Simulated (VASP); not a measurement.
# CrTe2 (P-3m1) in VASP: notebook

The runs below take CrTe2 through single point, with PBEsol.

Everything below comes from runs of VASP 6.6.1. Logs are shortened: lines on timing, memory, paths and dates and some standing lists are left out, and cuts for length are marked.

## Step 1: The cell of the first run

Symmetry: P-3m1, No. 164, trigonal system. Conventional cell: a = 3.730 Å, b = 3.730 Å, c = 5.986 Å, α = 90.00°, β = 90.00°, γ = 120.00°. Within 3.4 Å of Cr (site symmetry -3m) lie 6 Te at 2.62 Å. Within 3.4 Å of Te (site symmetry 3m) lie 3 Cr at 2.62 Å.

## Step 2: Single point, PBEsol, collinear spin, ferromagnetic start

File INCAR:

```
SYSTEM = CrTe2
PREC = Accurate
ENCUT = 520
EDIFF = 1E-6
ISMEAR = -1
SIGMA = 0.15
LREAL = .FALSE.
LASPH = .TRUE.
NELM = 150
ALGO = Normal
ISIF = 2
LWAVE = .FALSE.
LCHARG = .FALSE.
ISPIN = 2
MAGMOM = 2.1 0 0
LORBIT = 11
LMAXMIX = 4
GGA = PS
NBANDS = 23
```

File KPOINTS:

```
Automatic mesh
0
G
  9 9 5
  0 0 0
```

File POSCAR:

```
CrTe2
1.0
    3.7299361241      0.0000000000      0.0000000000
   -1.8649680669      3.2302194415      0.0000000000
    0.0000000000      0.0000000000      5.9856028136
Cr Te
1 2
Direct
    0.0000000000      0.0000000000      0.5000000000
    0.3333333333      0.6666666667      0.2521245300
    0.6666666667      0.3333333333      0.7478754700
```

Potentials or basis: VASP PAW PBE potentials, release 64 (Cr_pv, Te).

Command:

```console
> cat potpaw_PBE.64/Cr_pv/POTCAR potpaw_PBE.64/Te/POTCAR > POTCAR
> mpirun -np 1 vasp_std > vasp.out
```

OUTCAR:

```text
SYSTEM = CrTe2
   PREC = Accurate
   ENCUT = 520
   EDIFF = 1E-6
   ISMEAR = -1
   LREAL = .FALSE.
   LASPH = .TRUE.
   NELM = 150
   ISIF = 2
   ISPIN = 2
   LORBIT = 11
   GGA = PS

 ion  position               nearest neighbor table
   1  0.000  0.000  0.500-   3 2.62   2 2.62   3 2.62   2 2.62   3 2.62   2 2.62
   2  0.333  0.667  0.252-   1 2.62   1 2.62   1 2.62   3 3.67   3 3.67   3 3.67
   3  0.667  0.333  0.748-   1 2.62   1 2.62   1 2.62   2 3.67   2 3.67   2 3.67

  LATTYP: Found a hexagonal cell.
 ALAT       =     3.7299361241
 C/A-ratio  =     1.6047467341

  Lattice vectors:

 A1 = (   3.7299361241,   0.0000000000,   0.0000000000)
 A2 = (  -1.8649680669,   3.2302194415,   0.0000000000)
 A3 = (   0.0000000000,   0.0000000000,   5.9856028136)

Analysis of symmetry for initial positions (statically):
=====================================================================
 Subroutine PRICEL returns:
 Original cell was already a primitive cell.

 Routine SETGRP: Setting up the symmetry group for a
 hexagonal supercell.

 Subroutine GETGRP returns: Found 12 space group operations
 (whereof 12 operations were pure point group operations)
 out of a pool of 24 trial point group operations.

The static configuration has the point symmetry D_3d.

Analysis of symmetry for dynamics (positions and initial velocities):
=====================================================================
 Subroutine PRICEL returns:
 Original cell was already a primitive cell.

 Routine SETGRP: Setting up the symmetry group for a
 hexagonal supercell.

 Subroutine GETGRP returns: Found 12 space group operations
 (whereof 12 operations were pure point group operations)
 out of a pool of 24 trial point group operations.

The dynamic configuration has the point symmetry D_3d.

Analysis of structural, dynamic, and magnetic symmetry:
=====================================================================
 Subroutine PRICEL returns:
 Original cell was already a primitive cell.

 Routine SETGRP: Setting up the symmetry group for a
 hexagonal supercell.

 Subroutine GETGRP returns: Found 12 space group operations
 (whereof 12 operations were pure point group operations)
 out of a pool of 24 trial point group operations.

The overall configuration has the point symmetry D_3d.

 Subroutine INISYM returns: Found 12 space group operations
 (whereof 12 operations are pure point group operations),
 and found     1 'primitive' translations

[... 118 lines left out ...]
  Fermi-wavevector in a.u.,A,eV,Ry     =   1.134483  2.143863 17.511413  1.287053
  Thomas-Fermi vector in A             =   2.271187
   LORBIT       =     11    0 simple, 1 ext, 2 COOP (PROOUT), +10 PAW based schemes
   GGA     = PS    functional components
   LHFCALC =     F    Hartree Fock is set to
   AEXX    =    0.0000 exact exchange contribution
   IVDW    =     0    specifies the selected vdW correction
   LEPSILON=     F    determine dielectric tensor
   LRPA    =     F    only Hartree local field effects (RPA)
 spin polarized calculation
  energy-cutoff  :      520.00
  volume of cell :       72.12
 maximum number of plane-waves:      1965
   NGX = 13   NGY = 13   NGZ = 23

 number of electron      24.0000006 magnetization       2.3915160

 Free energy of the ion-electron system (eV)
  ---------------------------------------------------
  ext. energy  EPLUGINS =         0.00000000
  ---------------------------------------------------
  free energy    TOTEN  =       -17.76658695 eV

  energy without entropy =      -17.65515318  energy(sigma->0) =      -17.71087007

 E-fermi :   7.3972     XC(G=0): -10.4068

 val. band max:        7.3876768086   @ k =   0.3333   0.2222   0.0000
 cond. band min:       7.4225467209   @ k =   0.0000   0.1111   0.2000
 fundamental gap:      0.0348699123
 Fermi energy:         7.3972170326

 spin component 1

 k-point     1 :       0.0000    0.0000    0.0000
  band No.  band energies     occupation
      1     -36.3095      1.00000
      2     -36.3095      1.00000
      3     -36.3071      1.00000
      4      -5.6717      1.00000
      5      -3.4185      1.00000
      6       1.6525      1.00000
[... 613 lines left out ...]
     22      15.9075      0.00000
     23      17.4019      0.00000

 [... further k-points ...]

 spin component 2

 k-point     1 :       0.0000    0.0000    0.0000
  band No.  band energies     occupation
      1     -33.8198      1.00000
      2     -33.7705      1.00000
      3     -33.7705      1.00000
      4      -5.6744      1.00000
      5      -3.5054      1.00000
      6       1.8464      1.00000
[... 613 lines left out ...]
     22      17.2178      0.00000
     23      17.6654      0.00000

 [... further k-points ...]

------------------------ aborting loop because EDIFF is reached ----------------------------------------

  FORCE on cell =-STRESS in cart. coord.  units (eV):
  Direction    XX          YY          ZZ          XY          YZ          ZX
  --------------------------------------------------------------------------------------
  -------------------------------------------------------------------------------------
  Total        1.3232955      1.3232955      1.3222005     -0.0000000     -0.0000000      0.0000000
  in kB       29.3985628     29.3985629     29.3742371     -0.0000000     -0.0000000      0.0000000
  external PRESSURE =      29.3904543 kB  Pullay stress =       0.0000000 kB

 VOLUME and BASIS-vectors are now :
 -----------------------------------------------------------------------------
  energy-cutoff  :      520.00
  volume of cell :       72.12
      direct lattice vectors                 reciprocal lattice vectors
     3.729936124  0.000000000  0.000000000     0.268101106  0.154788246  0.000000000
    -1.864968067  3.230219442  0.000000000     0.000000000  0.309576491  0.000000000
     0.000000000  0.000000000  5.985602814     0.000000000  0.000000000  0.167067550

 POSITION                                       TOTAL-FORCE (eV/Angst)
 -----------------------------------------------------------------------------------
      0.00000      0.00000      2.99280         0.000000      0.000000      0.000000
     -0.00000      2.15348      1.50912        -0.000000      0.000000     -0.616194
      1.86497      1.07674      4.47649         0.000000     -0.000000      0.616194
 -----------------------------------------------------------------------------------
    total drift:                               -0.000000     -0.000000      0.000000

  FREE ENERGIE OF THE ION-ELECTRON SYSTEM (eV)
  ---------------------------------------------------
  free  energy   TOTEN  =       -17.7665869530 eV

  energy  without entropy=      -17.6551531788  energy(sigma->0) =      -17.71087007

 total charge

# of ion       s       p       d       tot
------------------------------------------
    1        0.302   6.283   4.232  10.817
    2        1.385   1.977   0.051   3.413
    3        1.385   1.977   0.051   3.413
--------------------------------------------------
tot          3.072  10.236   4.335  17.643

 magnetization (x)

# of ion       s       p       d       tot
------------------------------------------
    1        0.038   0.027   2.500   2.565
    2       -0.003  -0.133   0.008  -0.128
    3       -0.003  -0.133   0.008  -0.128
--------------------------------------------------
tot          0.031  -0.239   2.517   2.309
```

OSZICAR:

```text
N       E                     dE             d eps       ncg     rms          rms(c)
DAV:   1     0.156837316793E+03    0.15684E+03   -0.11671E+04  4880   0.933E+02
DAV:   2    -0.109412828947E+02   -0.16778E+03   -0.16120E+03  4985   0.243E+02
DAV:   3    -0.189390761781E+02   -0.79978E+01   -0.79061E+01  5734   0.561E+01
DAV:   4    -0.190776076673E+02   -0.13853E+00   -0.13823E+00  5541   0.718E+00
DAV:   5    -0.190818522736E+02   -0.42446E-02   -0.42267E-02  6268   0.126E+00    0.152E+01
DAV:   6    -0.248420838788E+02   -0.57602E+01   -0.78737E+01  5314   0.460E+01    0.292E+01
DAV:   7    -0.176365906226E+02    0.72055E+01   -0.54845E+01  5222   0.462E+01    0.683E+00
DAV:   8    -0.177031338935E+02   -0.66543E-01   -0.11565E+00  5475   0.576E+00    0.325E+00
DAV:   9    -0.177544651453E+02   -0.51331E-01   -0.26430E-01  5517   0.240E+00    0.131E+00
DAV:  10    -0.177649158470E+02   -0.10451E-01   -0.30725E-02  5288   0.751E-01    0.592E-01
DAV:  11    -0.177662428553E+02   -0.13270E-02   -0.31113E-03  5444   0.359E-01    0.297E-01
DAV:  12    -0.177665668973E+02   -0.32404E-03   -0.98714E-04  5562   0.219E-01    0.106E-01
DAV:  13    -0.177665753040E+02   -0.84067E-05   -0.13441E-04  5381   0.621E-02    0.544E-02
DAV:  14    -0.177665860657E+02   -0.10762E-04   -0.19388E-05  5041   0.260E-02    0.170E-02
DAV:  15    -0.177665871223E+02   -0.10566E-05   -0.41878E-06  5536   0.141E-02    0.685E-03
DAV:  16    -0.177665869530E+02    0.16929E-06   -0.32750E-07  3029   0.398E-03
   1 F= -.17766587E+02 E0= -.17710870E+02  d E =-.111434E+00  mag=     2.3917
```

It took 2.4 min on 1 thread of Intel Xeon Platinum 8259CL at 2.50GHz (Skylake/Cascade Lake), shared host; peak memory 0.29 GiB.

Results:

| Property | Result |
| --- | --- |
| Free energy | -17.7666 eV |
| Pressure | 2.9 GPa |
| Largest force | 0.616 eV/Å |
| Net moment | 2.39 μB per cell |
| Site moments | Cr +2.56; Te -0.13 μB |
| Valence electrons inside the program's atomic spheres | Cr 10.82; Te 3.41 |

Forces in eV/Å, atoms in the order of the input:
```
Cr   0.000  0.000  0.000
Te   0.000  0.000 -0.616
Te   0.000  0.000  0.616
```

Levels at points of the mesh, in eV from the Fermi level:
Spin up:
```tsv
k point	band 11	band 12	band 13	band 14	band 15	band 16
(0.00, 0.00, 0.00)	-1.01	1.15	1.15	1.53	2.74	2.74
```
Spin down:
```csv
k point,band 7,band 8,band 9,band 10,band 11,band 12,band 13,band 14,band 15,band 16
"(0.00, 0.00, 0.00)",-1.94,-1.94,0.87,0.87,1.09,1.09,1.23,1.43,3.54,3.54
```

Caveat: an empty level that is flat over the whole mesh marks a ghost state of the potentials, not a band; the PAW data sets were made with another functional, which shifts forces and pressure a little; spin-orbit coupling is left out, which moves the levels of the heavy elements; this functional lacks dispersion, which binds layers or chains, so the pressure and a relaxed spacing across them are unreliable; a cell with one magnetic atom can't hold antiferromagnetic order, which such compounds often take.

(Part 1 of 2 ends here.)
